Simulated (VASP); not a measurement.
Wanted: the native input for a VASP 6.6.1 run.

```
Task                   : single point
Functional             : PBEsol
Potentials or basis    : VASP PAW PBE potentials, release 64 (Ti_sv, Au)
Cutoff                 : 520 eV
k mesh                 : 10 × 10 × 10
Occupations            : fermi-dirac, width 0.08 eV
Spin                   : no spin polarisation
Dipole correction      : no
Further INCAR settings : ALGO = Normal; EDIFF = 1e-07; NBANDS = 18
```

The structure of TiAu lies in POSCAR:

```
TiAu
1.0
    3.3190800000      0.0000000000      0.0000000000
    0.0000000000      3.3190800000      0.0000000000
    0.0000000000      0.0000000000      3.2540000000
Ti Au
1 1
Direct
    0.5000000000      0.5000000000      0.5000000000
    0.0000000000      0.0000000000      0.0000000000
```

This cell differs from its parent crystal: equal xx and yy strain of +2 %.

The input as run:

INCAR

```
ALGO = Normal
EDIFF = 1E-7
ENCUT = 520
GGA = PS
ISIF = 2
ISMEAR = -1
LASPH = T
LCHARG = F
LREAL = F
LWAVE = F
NBANDS = 18
NELM = 100
PREC = Accurate
SIGMA = 0.08
```

KPOINTS

```
k-points
0
Gamma
  10 10 10
```

Potentials or basis: VASP PAW PBE potentials, release 64 (Ti_sv, Au).

Launch:

```sh
$ cat potpaw_PBE.64/Ti_sv/POTCAR potpaw_PBE.64/Au/POTCAR > POTCAR
$ mpirun -np 1 vasp_std > vasp.out
```

It gave:

| Item | Value |
| --- | --- |
| Pressure | -9.8 GPa |
| Band gap on the k mesh | zero (an odd number of electrons rules out a gap without spin polarisation) |

Caveat: the cell differs from its parent crystal (equal xx and yy strain of +2 %); the cell stands under tension; the PAW data sets were made with another functional, which shifts forces and pressure a little; spin-orbit coupling is left out, which moves the levels of the heavy elements.

Wall time 99 s on 1 thread of Intel Xeon 8259CL (shared host), peak memory 0.22 GiB.
